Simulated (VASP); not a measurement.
# NaLaS2 (P4/mmm) in VASP: notebook

The runs below take NaLaS2 through single point, with r2SCAN.

All numbers are computed with VASP 6.6.1; they aren't measurements. Logs are shortened: lines on timing, memory, paths and dates and some standing lists are left out, and cuts for length are marked.

## 1. The cell of the first run

Symmetry: P4/mmm, No. 123, tetragonal system. The conventional cell has a = 4.202 Å, b = 4.202 Å, c = 5.656 Å, α = 90.00°, β = 90.00°, γ = 90.00°. Within 3.7 Å of Na (site symmetry 4/mmm) lie 6 S at 2.83 to 2.97 Å. La (site symmetry 4/mmm) has 6 S at 2.83 to 2.97 Å within 3.7 Å. Within 3.7 Å of S (site symmetry 4/mmm) lie 2 Na at 2.83 Å and 4 La at 2.97 Å. Within 3.7 Å of S (site symmetry 4/mmm) lie 2 La at 2.83 Å and 4 Na at 2.97 Å.

## 2. Single point, r2SCAN

The input, POSCAR:

```
NaLaS2
1.0
    4.2019700000      0.0000000000      0.0000000000
    0.0000000000      4.2019700000      0.0000000000
    0.0000000000      0.0000000000      5.6556100000
Na La S
1 1 2
Direct
    0.0000000000      0.0000000000      0.0000000000
    0.5000000000      0.5000000000      0.5000000000
    0.0000000000      0.0000000000      0.5000000000
    0.5000000000      0.5000000000      0.0000000000
```

The input, INCAR.step1:

```
ALGO = Normal ; EDIFF = 1E-5
ENCUT = 550 ; GGA = PE
GGA_COMPAT = False ; ISMEAR = 0
LASPH = True ; LCHARG = False
LMAXMIX = 6 ; LREAL = False
LWAVE = True ; NBANDS = 23
NELM = 200 ; PREC = Accurate
SIGMA = 0.01
```

The input, INCAR.step2:

```
ALGO = Normal ; EDIFF = 1E-6
ENCUT = 550 ; GGA_COMPAT = False
ISIF = 2 ; ISMEAR = 0
ISTART = 1 ; LASPH = True
LCHARG = True ; LELF = True
LMAXMIX = 6 ; LMIXTAU = True
LREAL = False ; LVHAR = True
LWAVE = False ; METAGGA = R2SCAN
NBANDS = 23 ; NELM = 200
PREC = Accurate ; SIGMA = 0.01
```

The input, KPOINTS:

```
k-points
0
Gamma
  4 4 3
```

Potentials or basis: VASP PAW PBE potentials, release 64 (Na_pv, La, S).

Launch:

```
cat potpaw_PBE.64/Na_pv/POTCAR potpaw_PBE.64/La/POTCAR potpaw_PBE.64/S/POTCAR > POTCAR
cp INCAR.step1 INCAR
mpirun -np 1 vasp_std > vasp.out
cp INCAR.step2 INCAR
mpirun -np 1 vasp_std > vasp.out
```

OUTCAR:

```text
EDIFF = 1E-6
   ENCUT = 550
   ISIF = 2
   ISMEAR = 0
   ISTART = 1
   LASPH = True
   LREAL = False
   METAGGA = R2SCAN
   NELM = 200
   PREC = Accurate

 ion  position               nearest neighbor table
   1  0.000  0.000  0.000-
   2  0.500  0.500  0.500-   4 2.83   4 2.83   3 2.97   3 2.97   3 2.97   3 2.97
   3  0.000  0.000  0.500-   2 2.97   2 2.97   2 2.97   2 2.97
   4  0.500  0.500  0.000-   2 2.83   2 2.83

  LATTYP: Found a simple tetragonal cell.
 ALAT       =     4.2019700000
 C/A-ratio  =     1.3459424984

  Lattice vectors:

 A1 = (   4.2019700000,   0.0000000000,   0.0000000000)
 A2 = (   0.0000000000,   4.2019700000,   0.0000000000)
 A3 = (   0.0000000000,   0.0000000000,   5.6556100000)

Analysis of symmetry for initial positions (statically):
=====================================================================
 Subroutine PRICEL returns:
 Original cell was already a primitive cell.

 Routine SETGRP: Setting up the symmetry group for a
 simple tetragonal supercell.

 Subroutine GETGRP returns: Found 16 space group operations
 (whereof 16 operations were pure point group operations)
 out of a pool of 16 trial point group operations.

The static configuration has the point symmetry D_4h.

Analysis of symmetry for dynamics (positions and initial velocities):
=====================================================================
 Subroutine PRICEL returns:
 Original cell was already a primitive cell.

 Routine SETGRP: Setting up the symmetry group for a
 simple tetragonal supercell.

 Subroutine GETGRP returns: Found 16 space group operations
 (whereof 16 operations were pure point group operations)
 out of a pool of 16 trial point group operations.

The dynamic configuration has the point symmetry D_4h.

 Subroutine INISYM returns: Found 16 space group operations
 (whereof 16 operations are pure point group operations),
 and found     1 'primitive' translations

----------------------------------------------------------------------------------------

                                     Primitive cell

  volume of cell :      99.8586

  direct lattice vectors                    reciprocal lattice vectors
     4.201970000  0.000000000  0.000000000     0.237983612  0.000000000  0.000000000
     0.000000000  4.201970000  0.000000000     0.000000000  0.237983612  0.000000000
     0.000000000  0.000000000  5.655610000     0.000000000  0.000000000  0.176815587

  length of vectors
     4.201970000  4.201970000  5.655610000     0.237983612  0.237983612  0.176815587

  position of ions in fractional coordinates (direct lattice)
     0.000000000  0.000000000  0.000000000
     0.500000000  0.500000000  0.500000000
     0.000000000  0.000000000  0.500000000
     0.500000000  0.500000000  0.000000000

  ion indices of the primitive-cell ions
   primitive index   ion index
                 1           1
                 2           2
                 3           3
                 4           4

----------------------------------------------------------------------------------------

 KPOINTS: k-points

Automatic generation of k-mesh.
 Grid dimensions read from file:
 generate k-points for:    4    4    3

 Generating k-lattice:

  Cartesian coordinates                     Fractional coordinates (reciprocal lattice)
     0.059495903  0.000000000  0.000000000     0.250000000  0.000000000  0.000000000
     0.000000000  0.059495903  0.000000000     0.000000000  0.250000000  0.000000000
     0.000000000  0.000000000  0.058938529     0.000000000  0.000000000  0.333333333

  Length of vectors
     0.059495903  0.059495903  0.058938529

  Shift w.r.t. Gamma in fractional coordinates (k-lattice)
     0.000000000  0.000000000  0.000000000

 Subroutine IBZKPT returns following result:
 ===========================================

 Found     12 irreducible k-points:

 Following reciprocal coordinates:
            Coordinates               Weight
  0.000000  0.000000  0.000000      1.000000
  0.250000  0.000000  0.000000      4.000000
  0.500000  0.000000  0.000000      2.000000
  0.250000  0.250000  0.000000      4.000000
  0.500000  0.250000  0.000000      4.000000
  0.500000  0.500000  0.000000      1.000000
  0.000000  0.000000  0.333333      2.000000
  0.250000  0.000000  0.333333      8.000000
  0.500000  0.000000  0.333333      4.000000
  0.250000  0.250000  0.333333      8.000000
  0.500000  0.250000  0.333333      8.000000
  0.500000  0.500000  0.333333      2.000000
   k-points           NKPTS =     12   k-points in BZ     NKDIM =     12   number of bands    NBANDS=     23
   number of dos      NEDOS =    301   number of ions     NIONS =      4
   total plane-waves  NPLWV =  49152
   dimension x,y,z NGX =    32 NGY =   32 NGZ =   48
   dimension x,y,z NGXF=    64 NGYF=   64 NGZF=   96
   ions per type =               1   1   2
   NGX,Y,Z   is equivalent  to a cutoff of  12.66, 12.66, 14.11 a.u.
   NGXF,Y,Z  is equivalent  to a cutoff of  25.32, 25.32, 28.22 a.u.
 SYSTEM =  unknown system
   PREC   = accura    normal or accurate (medium, high low for compatibility)
   ISTART =      1    job   : 0-new  1-cont  2-samecut
   ICHARG =      0    charge: 1-file 2-atom 10-const
   ISPIN  =      1    spin polarized calculation?
   LNONCOLLINEAR =      F non collinear calculations
   LSORBIT =      F    spin-orbit coupling
   LASPH  =      T    aspherical Exc in radial PAW
   ENCUT  =  550.0 eV  40.42 Ry    6.36 a.u.   8.04  8.04 10.81*2*pi/ulx,y,z
   NELM   =    200;   NELMIN=  2; NELMDL=  0     # of ELM steps
   EDIFF  = 0.1E-05   stopping-criterion for ELM
   LREAL  =      F    real-space projection
   EDIFFG = 0.1E-04   stopping-criterion for IOM
   NSW    =      0    number of steps for IOM
   IBRION =     -1    ionic relax: 0-MD 1-quasi-New 2-CG
   NFREE  =      0    steps in history (QN), initial steepest desc. (CG)
   ISIF   =      2    stress and relaxation
   ISYM   =      2    0-nonsym 1-usesym 2-fastsym
   POTIM  = 0.5000    time-step for ionic-motion
   TEBEG  =    0.0;   TEEND  =   0.0 temperature during run
   PSTRESS=    0.0 pullay stress
   NELECT =      30.0000    total number of electrons
   NUPDOWN=      -1.0000    fix difference up-down
   EMIN   =  10.00;   EMAX   =-10.00  energy-range for DOS
   EFERMI =   0.00;   METHOD = LEGACY
[... 16 lines left out ...]
 non-spin polarized calculation
 Gauss-broadening in eV      SIGMA  =   0.01
  energy-cutoff  :      550.00
  volume of cell :       99.86
 maximum number of plane-waves:      2952
   NGX = 17   NGY = 17   NGZ = 21

 number of electron      30.0000011 magnetization

 Free energy of the ion-electron system (eV)
  ---------------------------------------------------
  ext. energy  EPLUGINS =         0.00000000
  ---------------------------------------------------
  free energy    TOTEN  =       -57.58757140 eV

  energy without entropy =      -57.58757140  energy(sigma->0) =      -57.58757140

 E-fermi :   3.5834     XC(G=0):  -9.4863

 val. band max:        3.5108789323   @ k =   0.5000   0.0000   0.0000
 cond. band min:       4.6484747193   @ k =   0.0000   0.0000   0.0000
 fundamental gap:      1.1375957870
 Fermi energy:         3.5833592247

 k-point     1 :       0.0000    0.0000    0.0000
  band No.  band energies     occupation
      1     -29.2091      2.00000
      2     -19.3933      2.00000
      3     -19.3592      2.00000
      4     -19.3592      2.00000
      5     -12.4947      2.00000
      6     -12.4609      2.00000
[... 15 lines left out ...]
     22       7.4746      0.00000
     23       7.4746      0.00000

 k-point     2 :       0.2500    0.0000    0.0000
  band No.  band energies     occupation
      1     -29.1986      2.00000
      2     -19.3929      2.00000
      3     -19.3629      2.00000
      4     -19.3587      2.00000
      5     -12.7720      2.00000
      6     -12.4784      2.00000
[... 15 lines left out ...]
     22       7.4966      0.00000
     23       7.6528      0.00000

 k-point     3 :       0.5000    0.0000    0.0000
  band No.  band energies     occupation
      1     -29.1880      2.00000
      2     -19.3926      2.00000
      3     -19.3666      2.00000
      4     -19.3582      2.00000
      5     -13.0385      2.00000
      6     -12.4620      2.00000
[... 15 lines left out ...]
     22       7.4993      0.00000
     23       7.7465      0.00000

 k-point     4 :       0.2500    0.2500    0.0000
  band No.  band energies     occupation
      1     -29.1886      2.00000
      2     -19.3926      2.00000
      3     -19.3624      2.00000
      4     -19.3618      2.00000
      5     -12.7455      2.00000
      6     -12.6017      2.00000
[... 15 lines left out ...]
     22       7.5547      0.00000
     23       7.5928      0.00000

 k-point     5 :       0.5000    0.2500    0.0000
  band No.  band energies     occupation
      1     -29.1786      2.00000
      2     -19.3923      2.00000
      3     -19.3655      2.00000
      4     -19.3614      2.00000
      5     -12.8974      2.00000
      6     -12.5721      2.00000
[... 15 lines left out ...]
     22       7.4872      0.00000
     23       7.4990      0.00000

 k-point     6 :       0.5000    0.5000    0.0000
  band No.  band energies     occupation
      1     -29.1692      2.00000
      2     -19.3921      2.00000
      3     -19.3645      2.00000
      4     -19.3645      2.00000
      5     -12.7386      2.00000
      6     -12.7386      2.00000
[... 15 lines left out ...]
     22       7.5725      0.00000
     23       7.5725      0.00000

 k-point     7 :       0.0000    0.0000    0.3333
  band No.  band energies     occupation
      1     -29.2082      2.00000
      2     -19.3944      2.00000
      3     -19.3592      2.00000
      4     -19.3592      2.00000
      5     -12.6399      2.00000
      6     -12.4596      2.00000
[... 15 lines left out ...]
     22       7.4073      0.00000
     23       7.6448      0.00000

 k-point     8 :       0.2500    0.0000    0.3333
  band No.  band energies     occupation
      1     -29.1977      2.00000
      2     -19.3942      2.00000
      3     -19.3629      2.00000
      4     -19.3587      2.00000
      5     -12.7687      2.00000
      6     -12.6194      2.00000
[... 15 lines left out ...]
     22       7.3323      0.00000
     23       7.6736      0.00000

 k-point     9 :       0.5000    0.0000    0.3333
  band No.  band energies     occupation
      1     -29.1871      2.00000
      2     -19.3940      2.00000
      3     -19.3667      2.00000
      4     -19.3582      2.00000
      5     -13.0339      2.00000
      6     -12.5989      2.00000
[... 15 lines left out ...]
     22       7.3460      0.00000
     23       8.5485      0.00000

 k-point    10 :       0.2500    0.2500    0.3333
  band No.  band energies     occupation
      1     -29.1877      2.00000
      2     -19.3939      2.00000
      3     -19.3625      2.00000
      4     -19.3618      2.00000
      5     -12.7421      2.00000
      6     -12.6013      2.00000
[... 15 lines left out ...]
     22       7.3858      0.00000
     23       8.0465      0.00000

 k-point    11 :       0.5000    0.2500    0.3333
  band No.  band energies     occupation
      1     -29.1777      2.00000
      2     -19.3937      2.00000
      3     -19.3656      2.00000
      4     -19.3613      2.00000
      5     -12.8940      2.00000
      6     -12.5832      2.00000
[... 15 lines left out ...]
     22       7.3593      0.00000
     23       8.0110      0.00000

 k-point    12 :       0.5000    0.5000    0.3333
  band No.  band energies     occupation
      1     -29.1683      2.00000
      2     -19.3933      2.00000
      3     -19.3645      2.00000
      4     -19.3645      2.00000
      5     -12.7368      2.00000
      6     -12.7368      2.00000
[... 15 lines left out ...]
     22       7.4372      0.00000
     23       7.6649      0.00000

------------------------ aborting loop because EDIFF is reached ----------------------------------------

  FORCE on cell =-STRESS in cart. coord.  units (eV):
  Direction    XX          YY          ZZ          XY          YZ          ZX
  --------------------------------------------------------------------------------------
  -------------------------------------------------------------------------------------
  Total       -0.2164878     -0.2164878     -0.1555620      0.0000000      0.0000000      0.0000000
  in kB       -3.4734301     -3.4734301     -2.4959090      0.0000000      0.0000000      0.0000000
  external PRESSURE =      -3.1475898 kB  Pullay stress =       0.0000000 kB

 VOLUME and BASIS-vectors are now :
 -----------------------------------------------------------------------------
  energy-cutoff  :      550.00
  volume of cell :       99.86
      direct lattice vectors                 reciprocal lattice vectors
     4.201970000  0.000000000  0.000000000     0.237983612  0.000000000  0.000000000
     0.000000000  4.201970000  0.000000000     0.000000000  0.237983612  0.000000000
     0.000000000  0.000000000  5.655610000     0.000000000  0.000000000  0.176815587

 POSITION                                       TOTAL-FORCE (eV/Angst)
 -----------------------------------------------------------------------------------
      0.00000      0.00000      0.00000         0.000000      0.000000      0.000000
      2.10099      2.10099      2.82781         0.000000      0.000000      0.000000
      0.00000      0.00000      2.82781         0.000000      0.000000      0.000000
      2.10099      2.10099      0.00000         0.000000      0.000000      0.000000
 -----------------------------------------------------------------------------------
    total drift:                               -0.000000      0.000000     -0.000000

  FREE ENERGIE OF THE ION-ELECTRON SYSTEM (eV)
  ---------------------------------------------------
  free  energy   TOTEN  =       -57.5875713989 eV

  energy  without entropy=      -57.5875713989  energy(sigma->0) =      -57.58757140
```

Run time: 99 s. Hardware: 1 thread of Intel Xeon 8481C, shared host; peak memory 0.25 GiB.

Results:

| Quantity | Value |
| --- | --- |
| Free energy | -57.5876 eV |
| Pressure | -0.3 GPa |
| Band gap on the k mesh | 1.14 eV (least direct gap 1.17 eV) |

Stress tensor (GPa, compression positive):
```
-0.35  0.00  0.00
 0.00 -0.35  0.00
 0.00  0.00 -0.25
```

Caveat: the PAW data sets were made with another functional, which shifts forces and pressure a little; spin-orbit coupling is left out, which moves the levels of the heavy elements.

## 3. Single point, r2SCAN

POSCAR is that of step 2.

The input, INCAR.step1:

```
SYSTEM = NaLaS2
PREC = Accurate
ENCUT = 550
ISMEAR = 0
SIGMA = 0.01
LREAL = .FALSE.
LASPH = .TRUE.
NELM = 200
NBANDS = 23
GGA = PE
ALGO = Normal
EDIFF = 1E-5
LWAVE = .TRUE.
LCHARG = .FALSE.
GGA_COMPAT = .FALSE.
LMAXMIX = 6
```

The input, INCAR.step2:

```
SYSTEM = NaLaS2
PREC = Accurate
ENCUT = 550
EDIFF = 1E-6
ISMEAR = 0
SIGMA = 0.01
LREAL = .FALSE.
LASPH = .TRUE.
NELM = 200
ALGO = Normal
ISIF = 2
LWAVE = .FALSE.
LCHARG = .TRUE.
METAGGA = R2SCAN
LMIXTAU = .TRUE.
LELF = .TRUE.
LVHAR = .TRUE.
NBANDS = 23
ISTART = 1
GGA_COMPAT = .FALSE.
LMAXMIX = 6
```

The input, KPOINTS:

```
Automatic mesh
0
G
  3 3 3
  0 0 0
```

Potentials or basis: VASP PAW PBE potentials, release 64 (Na_pv, La, S).

Launch:

```
cat potpaw_PBE.64/Na_pv/POTCAR potpaw_PBE.64/La/POTCAR potpaw_PBE.64/S/POTCAR > POTCAR
cp INCAR.step1 INCAR
mpirun -np 1 vasp_std > vasp.out
cp INCAR.step2 INCAR
mpirun -np 1 vasp_std > vasp.out
```

Wall time 77 s (1 thread of Intel Xeon 8481C, shared host); peak memory 0.24 GiB.

It converged, with:

```
Free energy            : -57.5538 eV
Pressure               : -0.2 GPa
Band gap on the k mesh : 1.15 eV (least direct gap 1.17 eV)
```

Stress tensor (GPa, compression positive):
```
-0.11  0.00  0.00
 0.00 -0.11  0.00
 0.00  0.00 -0.33
```

Levels at points of the mesh, in eV from the valence-band top:
| k point | band 11 | band 12 | band 13 | band 14 | band 15 | band 16 | band 17 | band 18 | band 19 | band 20 |
| --- | --- | --- | --- | --- | --- | --- | --- | --- | --- | --- |
| (0.00, 0.00, 0.00) | -1.34 | -1.34 | -0.09 | -0.02 | -0.02 | 1.15 | 3.60 | 3.75 | 3.79 | 3.89 |

Caveat: the k points lie up to 0.50 Å⁻¹ apart; the PAW data sets were made with another functional, which shifts forces and pressure a little; spin-orbit coupling is left out, which moves the levels of the heavy elements. A k mesh can miss the band edges.

## 4. Single point, r2SCAN

POSCAR is that of step 3.

The input, INCAR.step1:

```
PREC     = Accurate       # precision mode
ENCUT    = 550            # plane-wave cutoff, eV
ISMEAR   = 0              # smearing method
SIGMA    = 0.01           # smearing width, eV
LREAL    = False          # projectors in reciprocal space
LASPH    = True           # aspherical terms in the spheres
NELM     = 200            # most SCF steps
NBANDS   = 23             # bands
GGA      = PE             # functional
ALGO     = Normal         # electronic algorithm
EDIFF    = 1E-5           # SCF threshold, eV
LWAVE    = True           # write WAVECAR
LCHARG   = False          # write CHGCAR
GGA_COMPAT= False        
LMAXMIX  = 6              # l up to which the mixer works
```

The input, INCAR.step2:

```
PREC     = Accurate       # precision mode
ENCUT    = 550            # plane-wave cutoff, eV
EDIFF    = 1E-6           # SCF threshold, eV
ISMEAR   = 0              # smearing method
SIGMA    = 0.01           # smearing width, eV
LREAL    = False          # projectors in reciprocal space
LASPH    = True           # aspherical terms in the spheres
NELM     = 200            # most SCF steps
ALGO     = Normal         # electronic algorithm
ISIF     = 2              # what is computed and relaxed
LWAVE    = False          # write WAVECAR
LCHARG   = False          # write CHGCAR
METAGGA  = R2SCAN         # meta-GGA
LMIXTAU  = True         
NBANDS   = 23             # bands
ISTART   = 1            
GGA_COMPAT= False        
LMAXMIX  = 6              # l up to which the mixer works
```

The input, KPOINTS:

```
regular mesh
0
Gamma
  7 7 5
```

Launch:

```
cat potpaw_PBE.64/Na_pv/POTCAR potpaw_PBE.64/La/POTCAR potpaw_PBE.64/S/POTCAR > POTCAR
cp INCAR.step1 INCAR
mpirun -np 1 vasp_std > vasp.out
cp INCAR.step2 INCAR
mpirun -np 1 vasp_std > vasp.out
```

It took 2.9 min on 1 thread of Intel Xeon 8481C, shared host; peak memory 0.28 GiB.

The run converged. Its results:

| Property | Result |
| --- | --- |
| Free energy | -57.6059 eV |
| Pressure | -0.4 GPa |
| Band gap on the k mesh | 1.15 eV (least direct gap 1.18 eV) |

Levels at points of the mesh, in eV from the valence-band top:
```csv
k point,band 11,band 12,band 13,band 14,band 15,band 16,band 17,band 18,band 19,band 20
"(0.00, 0.00, 0.00)",-1.34,-1.34,-0.10,-0.03,-0.03,1.15,3.59,3.75,3.78,3.90
```

Caveat: the PAW data sets were made with another functional, which shifts forces and pressure a little; spin-orbit coupling is left out, which moves the levels of the heavy elements. A k mesh can miss the band edges.

## 5. The runs side by side

```csv
k mesh,gap on the mesh (eV),pressure (GPa)
4 × 4 × 3,1.14,-0.3
3 × 3 × 3,1.15,-0.2
7 × 7 × 5,1.15,-0.4
```

Alike in all rows: task single point; level r2SCAN; potentials or basis VASP PAW PBE potentials, release 64 (Na_pv, La, S); no spin polarisation; cell as given; cutoff (eV) 550; smearing gaussian 0.01 eV.

Caveats: some runs use coarse meshes; the PAW data sets were made with another functional, which shifts forces and pressure a little; spin-orbit coupling is left out, which moves the levels of the heavy elements.

Absolute energies hang on the potentials; compare differences alone.
